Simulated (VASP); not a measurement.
# LiYTl2Cl6 (Fm-3m) in VASP: single point with PBEsol+D3(BJ)

Aim: the single point of LiYTl2Cl6 with PBEsol+D3(BJ).

All numbers are computed with VASP 6.6.1; they aren't measurements. Logs are shortened: lines on timing, memory, paths and dates and some standing lists are left out, and cuts for length are marked.

**1. The structure**

The structure is cubic, space group Fm-3m (No. 225). Conventional cell: a = 10.380 Å, b = 10.380 Å, c = 10.380 Å, α = 90.00°, β = 90.00°, γ = 90.00°. Li (site symmetry m-3m) has 6 Cl at 2.56 Å as nearest neighbours. Around Y (site symmetry m-3m) lie 6 Cl at 2.63 Å. Tl (site symmetry -43m) is surrounded by 12 Cl at 3.67 Å. Cl (site symmetry 4mm) is surrounded by 1 Li at 2.56 Å and 1 Y at 2.63 Å.

The cell comes from a database or a generator and needn't be the stable form of this composition.

**2. Single point, PBEsol+D3(BJ)**

Input file INCAR:

```
PREC = Accurate
ENCUT = 520
EDIFF = 1E-6
ISMEAR = 0
SIGMA = 0.01
LREAL = F
LASPH = T
NELM = 60
ALGO = Normal
ISIF = 2
LWAVE = F
LCHARG = T
GGA = PS
IVDW = 12
LELF = T
LVHAR = T
NBANDS = 52
```

Input file KPOINTS:

```
regular mesh
0
Gamma
  3 3 3
```

Input file POSCAR:

```
LiYTl2Cl6
1.0
    7.3398830000      0.0000000000      0.0000000000
    3.6699415000      6.3565251388      0.0000000000
    3.6699415000      2.1188417129      5.9929893739
Li Y Tl Cl
1 1 2 6
Direct
    0.5000000000      0.5000000000      0.5000000000
    0.0000000000      0.0000000000      0.0000000000
    0.2500000000      0.2500000000      0.2500000000
    0.7500000000      0.7500000000      0.7500000000
    0.7468650000      0.2531350000      0.7468650000
    0.7468650000      0.7468650000      0.2531350000
    0.7468650000      0.2531350000      0.2531350000
    0.2531350000      0.7468650000      0.2531350000
    0.2531350000      0.2531350000      0.7468650000
    0.2531350000      0.7468650000      0.7468650000
```

Potentials or basis: VASP PAW PBE potentials, release 64 (Li_sv, Y_sv, Tl_d, Cl).

The run is started by

```sh
> cat potpaw_PBE.64/Li_sv/POTCAR potpaw_PBE.64/Y_sv/POTCAR potpaw_PBE.64/Tl_d/POTCAR potpaw_PBE.64/Cl/POTCAR > POTCAR
> mpirun -np 1 vasp_std > vasp.out
```

OUTCAR:

```text
PREC = Accurate
   ENCUT = 520
   EDIFF = 1E-6
   ISMEAR = 0
   LREAL = F
   LASPH = T
   NELM = 60
   ISIF = 2
   GGA = PS
   IVDW = 12
 IVDW          = 12

 ion  position               nearest neighbor table
   1  0.500  0.500  0.500-   7 2.56  10 2.56   9 2.56   6 2.56   5 2.56   8 2.56
   2  0.000  0.000  0.000-   7 2.63  10 2.63   5 2.63   8 2.63   9 2.63   6 2.63
   3  0.250  0.250  0.250-
   4  0.750  0.750  0.750-
   5  0.747  0.253  0.747-   1 2.56   2 2.63
   6  0.747  0.747  0.253-   1 2.56   2 2.63
   7  0.747  0.253  0.253-   1 2.56   2 2.63
   8  0.253  0.747  0.253-   1 2.56   2 2.63
   9  0.253  0.253  0.747-   1 2.56   2 2.63
  10  0.253  0.747  0.747-   1 2.56   2 2.63

  LATTYP: Found a face centered cubic cell.
 ALAT       =    10.3801620848

  Lattice vectors:

 A1 = (   7.3398830000,   0.0000000000,   0.0000000000)
 A2 = (   3.6699415000,   6.3565251388,   0.0000000000)
 A3 = (   3.6699415000,   2.1188417129,   5.9929893739)

Analysis of symmetry for initial positions (statically):
=====================================================================
 Subroutine PRICEL returns:
 Original cell was already a primitive cell.

 Routine SETGRP: Setting up the symmetry group for a
 face centered cubic supercell.

 Subroutine GETGRP returns: Found 48 space group operations
 (whereof 48 operations were pure point group operations)
 out of a pool of 48 trial point group operations.

The static configuration has the point symmetry O_h .

Analysis of symmetry for dynamics (positions and initial velocities):
=====================================================================
 Subroutine PRICEL returns:
 Original cell was already a primitive cell.

 Routine SETGRP: Setting up the symmetry group for a
 face centered cubic supercell.

 Subroutine GETGRP returns: Found 48 space group operations
 (whereof 48 operations were pure point group operations)
 out of a pool of 48 trial point group operations.

The dynamic configuration has the point symmetry O_h .

 Subroutine INISYM returns: Found 48 space group operations
 (whereof 48 operations are pure point group operations),
 and found     1 'primitive' translations

----------------------------------------------------------------------------------------

                                     Primitive cell

  volume of cell :     279.6098

  direct lattice vectors                    reciprocal lattice vectors
     7.339883000  0.000000000  0.000000000     0.136241954 -0.078659329 -0.055620545
     3.669941500  6.356525139  0.000000000     0.000000000  0.157318657 -0.055620545
     3.669941500  2.118841713  5.992989374     0.000000000  0.000000000  0.166861634

  length of vectors
     7.339883000  7.339883000  7.339883000     0.166861634  0.166861634  0.166861634

  position of ions in fractional coordinates (direct lattice)
     0.500000000  0.500000000  0.500000000
     0.000000000  0.000000000  0.000000000
     0.250000000  0.250000000  0.250000000
     0.750000000  0.750000000  0.750000000
     0.746865000  0.253135000  0.746865000
     0.746865000  0.746865000  0.253135000
     0.746865000  0.253135000  0.253135000
     0.253135000  0.746865000  0.253135000
     0.253135000  0.253135000  0.746865000
     0.253135000  0.746865000  0.746865000

  ion indices of the primitive-cell ions
   primitive index   ion index
                 1           1
                 2           2
                 3           3
                 4           4
                 5           5
                 6           6
                 7           7
                 8           8
                 9           9
                10          10

----------------------------------------------------------------------------------------

 KPOINTS: regular mesh

Automatic generation of k-mesh.
 Grid dimensions read from file:
 generate k-points for:    3    3    3

 Generating k-lattice:

  Cartesian coordinates                     Fractional coordinates (reciprocal lattice)
     0.045413985 -0.026219776 -0.018540182     0.333333333  0.000000000  0.000000000
     0.000000000  0.052439552 -0.018540182     0.000000000  0.333333333 -0.000000000
     0.000000000  0.000000000  0.055620545     0.000000000  0.000000000  0.333333333

  Length of vectors
     0.055620545  0.055620545  0.055620545

  Shift w.r.t. Gamma in fractional coordinates (k-lattice)
     0.000000000  0.000000000  0.000000000

 Subroutine IBZKPT returns following result:
 ===========================================

 Found      4 irreducible k-points:

 Following reciprocal coordinates:
            Coordinates               Weight
  0.000000  0.000000  0.000000      1.000000
  0.333333  0.000000  0.000000      8.000000
  0.333333  0.333333  0.000000      6.000000
 -0.333333  0.333333 -0.000000     12.000000
   k-points           NKPTS =      4   k-points in BZ     NKDIM =      4   number of bands    NBANDS=     52
   number of dos      NEDOS =    301   number of ions     NIONS =     10
   total plane-waves  NPLWV = 175616
   dimension x,y,z NGX =    56 NGY =   56 NGZ =   56
   dimension x,y,z NGXF=   112 NGYF=  112 NGZF=  112
   ions per type =               1   1   2   6
   NGX,Y,Z   is equivalent  to a cutoff of  12.68, 12.68, 12.68 a.u.
   NGXF,Y,Z  is equivalent  to a cutoff of  25.37, 25.37, 25.37 a.u.
 SYSTEM =  unknown system
   PREC   = accura    normal or accurate (medium, high low for compatibility)
   ISTART =      0    job   : 0-new  1-cont  2-samecut
   ICHARG =      2    charge: 1-file 2-atom 10-const
   ISPIN  =      1    spin polarized calculation?
   LNONCOLLINEAR =      F non collinear calculations
   LSORBIT =      F    spin-orbit coupling
   LASPH  =      T    aspherical Exc in radial PAW
   ENCUT  =  520.0 eV  38.22 Ry    6.18 a.u.  13.65 13.65 13.65*2*pi/ulx,y,z
   NELM   =     60;   NELMIN=  2; NELMDL= -5     # of ELM steps
   EDIFF  = 0.1E-05   stopping-criterion for ELM
   LREAL  =      F    real-space projection
   EDIFFG = 0.1E-04   stopping-criterion for IOM
   NSW    =      0    number of steps for IOM
   IBRION =     -1    ionic relax: 0-MD 1-quasi-New 2-CG
   NFREE  =      0    steps in history (QN), initial steepest desc. (CG)
   ISIF   =      2    stress and relaxation
   ISYM   =      2    0-nonsym 1-usesym 2-fastsym
   POTIM  = 0.5000    time-step for ionic-motion
   TEBEG  =    0.0;   TEEND  =   0.0 temperature during run
   PSTRESS=    0.0 pullay stress
   NELECT =      82.0000    total number of electrons
   NUPDOWN=      -1.0000    fix difference up-down
   EMIN   =  10.00;   EMAX   =-10.00  energy-range for DOS
   EFERMI =   0.00;   METHOD = LEGACY
   ISMEAR =     0;   SIGMA  =   0.01  broadening in eV -4-tet -1-fermi 0-gaus
   EFERMI_NEDOS =   21; number of points for ismear=-14 and -15
   IALGO  =     38    algorithm
   IMIX   =      4    mixing-type and parameters
     AMIX     =   0.40;   BMIX     =  1.00
     AMIX_MAG =   1.60;   BMIX_MAG =  1.00
  volume/ion in A,a.u.               =      27.96       188.69
  Fermi-wavevector in a.u.,A,eV,Ry     =   1.087665  2.055390 16.095910  1.183016
  Thomas-Fermi vector in A             =   2.223830
   LORBIT       =      0    0 simple, 1 ext, 2 COOP (PROOUT), +10 PAW based schemes
   GGA     = PS    functional components
   LHFCALC =     F    Hartree Fock is set to
   AEXX    =    0.0000 exact exchange contribution
   IVDW    =    12    specifies the selected vdW correction
   LEPSILON=     F    determine dielectric tensor
   LRPA    =     F    only Hartree local field effects (RPA)
 non-spin polarized calculation
 Gauss-broadening in eV      SIGMA  =   0.01
  energy-cutoff  :      520.00
  volume of cell :      279.61
 maximum number of plane-waves:      7631
 NGX is ok and might be reduce to    54
   NGX = 27   NGY = 27   NGZ = 27

 number of electron      82.0000006 magnetization

 Free energy of the ion-electron system (eV)
  ---------------------------------------------------
  ext. energy  EPLUGINS =         0.00000000
  ---------------------------------------------------
  free energy    TOTEN  =       -42.49788033 eV

  energy without entropy =      -42.49788033  energy(sigma->0) =      -42.49788033

 E-fermi :   0.2781     XC(G=0):  -8.5663

 val. band max:        0.2244042423   @ k =   0.3333   0.3333   0.0000
 cond. band min:       4.6023749125   @ k =   0.3333   0.3333   0.0000
 fundamental gap:      4.3779706703
 Fermi energy:         0.2781137747

 k-point     1 :       0.0000    0.0000    0.0000
  band No.  band energies     occupation
      1     -42.8522      2.00000
      2     -40.3418      2.00000
      3     -20.4354      2.00000
      4     -20.4354      2.00000
      5     -20.4354      2.00000
      6     -12.9382      2.00000
[... 44 lines left out ...]
     51       7.3159      0.00000
     52       7.8446      0.00000

 k-point     2 :       0.3333    0.0000    0.0000
  band No.  band energies     occupation
      1     -42.8521      2.00000
      2     -40.3418      2.00000
      3     -20.4357      2.00000
      4     -20.4354      2.00000
      5     -20.4354      2.00000
      6     -12.8221      2.00000
[... 44 lines left out ...]
     51       7.2942      0.00000
     52       7.2942      0.00000

 k-point     3 :       0.3333    0.3333    0.0000
  band No.  band energies     occupation
      1     -42.8521      2.00000
      2     -40.3418      2.00000
      3     -20.4356      2.00000
      4     -20.4355      2.00000
      5     -20.4355      2.00000
      6     -12.8076      2.00000
[... 44 lines left out ...]
     51       6.7570      0.00000
     52       7.8794      0.00000

 k-point     4 :      -0.3333    0.3333   -0.0000
  band No.  band energies     occupation
      1     -42.8521      2.00000
      2     -40.3418      2.00000
      3     -20.4356      2.00000
      4     -20.4356      2.00000
      5     -20.4354      2.00000
      6     -12.7033      2.00000
[... 44 lines left out ...]
     51       6.9319      0.00000
     52       7.3161      0.00000

------------------------ aborting loop because EDIFF is reached ----------------------------------------

 Edisp (eV)   -2.30865

 E8    (eV) :    -1.5196

  FORCE on cell =-STRESS in cart. coord.  units (eV):
  Direction    XX          YY          ZZ          XY          YZ          ZX
  --------------------------------------------------------------------------------------
  -------------------------------------------------------------------------------------
  Total      -4.94781    -4.94781    -4.94781     0.00000     0.00000     0.00000
  in kB     -28.35116   -28.35116   -28.35116     0.00000     0.00000     0.00000
  external pressure =      -28.35 kB  Pullay stress =        0.00 kB

 VOLUME and BASIS-vectors are now :
 -----------------------------------------------------------------------------
  energy-cutoff  :      520.00
  volume of cell :      279.61
      direct lattice vectors                 reciprocal lattice vectors
     7.339883000  0.000000000  0.000000000     0.136241954 -0.078659329 -0.055620545
     3.669941500  6.356525139  0.000000000     0.000000000  0.157318657 -0.055620545
     3.669941500  2.118841713  5.992989374     0.000000000  0.000000000  0.166861634

 POSITION                                       TOTAL-FORCE (eV/Angst)
 -----------------------------------------------------------------------------------
      7.33988      4.23768      2.99649         0.000000     -0.000000      0.000000
      0.00000      0.00000      0.00000         0.000000     -0.000000      0.000000
      3.66994      2.11884      1.49825         0.000000     -0.000000      0.000000
     11.00982      6.35653      4.49474         0.000000     -0.000000      0.000000
      9.15184      3.19155      4.47595         0.087275     -0.050388      0.071259
      9.15184      5.28382      1.51704         0.087275      0.050388     -0.071259
      7.33988      2.14541      1.51704         0.000000     -0.100776     -0.071259
      5.52792      5.28382      1.51704        -0.087275      0.050388     -0.071259
      5.52792      3.19155      4.47595        -0.087275     -0.050388      0.071259
      7.33988      6.32995      4.47595         0.000000      0.100776      0.071259
 -----------------------------------------------------------------------------------
    total drift:                                0.000000      0.000000      0.000000

  FREE ENERGIE OF THE ION-ELECTRON SYSTEM (eV)
  ---------------------------------------------------
  free  energy   TOTEN  =       -44.8065272009 eV

  energy  without entropy=      -44.8065272009  energy(sigma->0) =      -44.80652720
```

Run time: 2.2 min. Hardware: 1 thread of Intel Xeon Platinum 8488C (Sapphire Rapids), shared host; peak memory 0.44 GiB.

Results:

| Property | Result |
| --- | --- |
| Free energy | -44.8065 eV |
| Largest force | 0.123 eV/Å |
| Band gap on the k mesh | 4.38 eV, direct |
| Dispersion energy per atom | -0.231 eV |

Forces on the atoms (eV/Å):
```
Li   0.000  0.000  0.000
Y    0.000  0.000  0.000
Tl   0.000  0.000  0.000
Tl   0.000  0.000  0.000
Cl   0.087 -0.050  0.071
Cl   0.087  0.050 -0.071
Cl   0.000 -0.101 -0.071
Cl  -0.087  0.050 -0.071
Cl  -0.087 -0.050  0.071
Cl   0.000  0.101  0.071
```

Levels at points of the mesh, in eV from the valence-band top:
```tsv
k point	band 37	band 38	band 39	band 40	band 41	band 42	band 43	band 44	band 45	band 46
(0.00, 0.00, 0.00)	-0.41	-0.41	0.00	0.00	0.00	4.89	4.89	4.89	5.93	5.93
```

Caveat: the cutoff is under 1.25 times the usual one of these potentials, so pressure, stress and relaxed cells hold a basis-set (Pulay) error; the PAW data sets were made with another functional, which shifts forces and pressure a little; spin-orbit coupling is left out, which as a rule narrows the gap of such compounds by several tenths of an eV; an odd mesh through Γ misses points on the zone boundary, where band edges often lie.
